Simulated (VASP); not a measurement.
BiO: equation of state with PBE

The system is BiO.

```
Bi O
1.0
     2.00336    1.15664    3.12709
    -2.00336    1.15664    3.12709
     0.00000   -2.31328    3.12709
Bi O
1 1
Direct
  0.00733 0.00733 0.00733
  0.26767 0.26767 0.26767
```

The cell comes from a database or a generator and needn't be the stable form of this composition.

* Program: VASP 6.6.1
* Task: equation of state
* Functional: PBE
* Potentials or basis: VASP PAW PBE potentials, release 64 (Bi_d, O)
* Cutoff: 520 eV
* k mesh: 8 × 8 × 8
* Occupations: fermi-dirac, width 0.05 eV
* Spin: no spin polarisation

```
Equilibrium volume                        : 21.78 Å³/atom
Bulk modulus at fixed shape and positions : 78 GPa
Pressure derivative of the bulk modulus   : 4.7 (rough: it moves with the points fitted)
```

Energy against volume, from the lowest point:
```csv
volume (Å³/atom),energy (meV/atom)
20.868,10.07
21.303,2.63
21.738,0.00
22.173,1.64
22.607,7.11
```

All runs of the series together: 3.3 min on 1 thread of Intel(R) Xeon(R) Platinum 8375C CPU @ 2.90GHz (Ice Lake) (shared host).

Caveat: the cell was scaled at fixed shape and fractional positions, which overstates the stiffness of a crystal with free parameters, most of all of layers and chains.
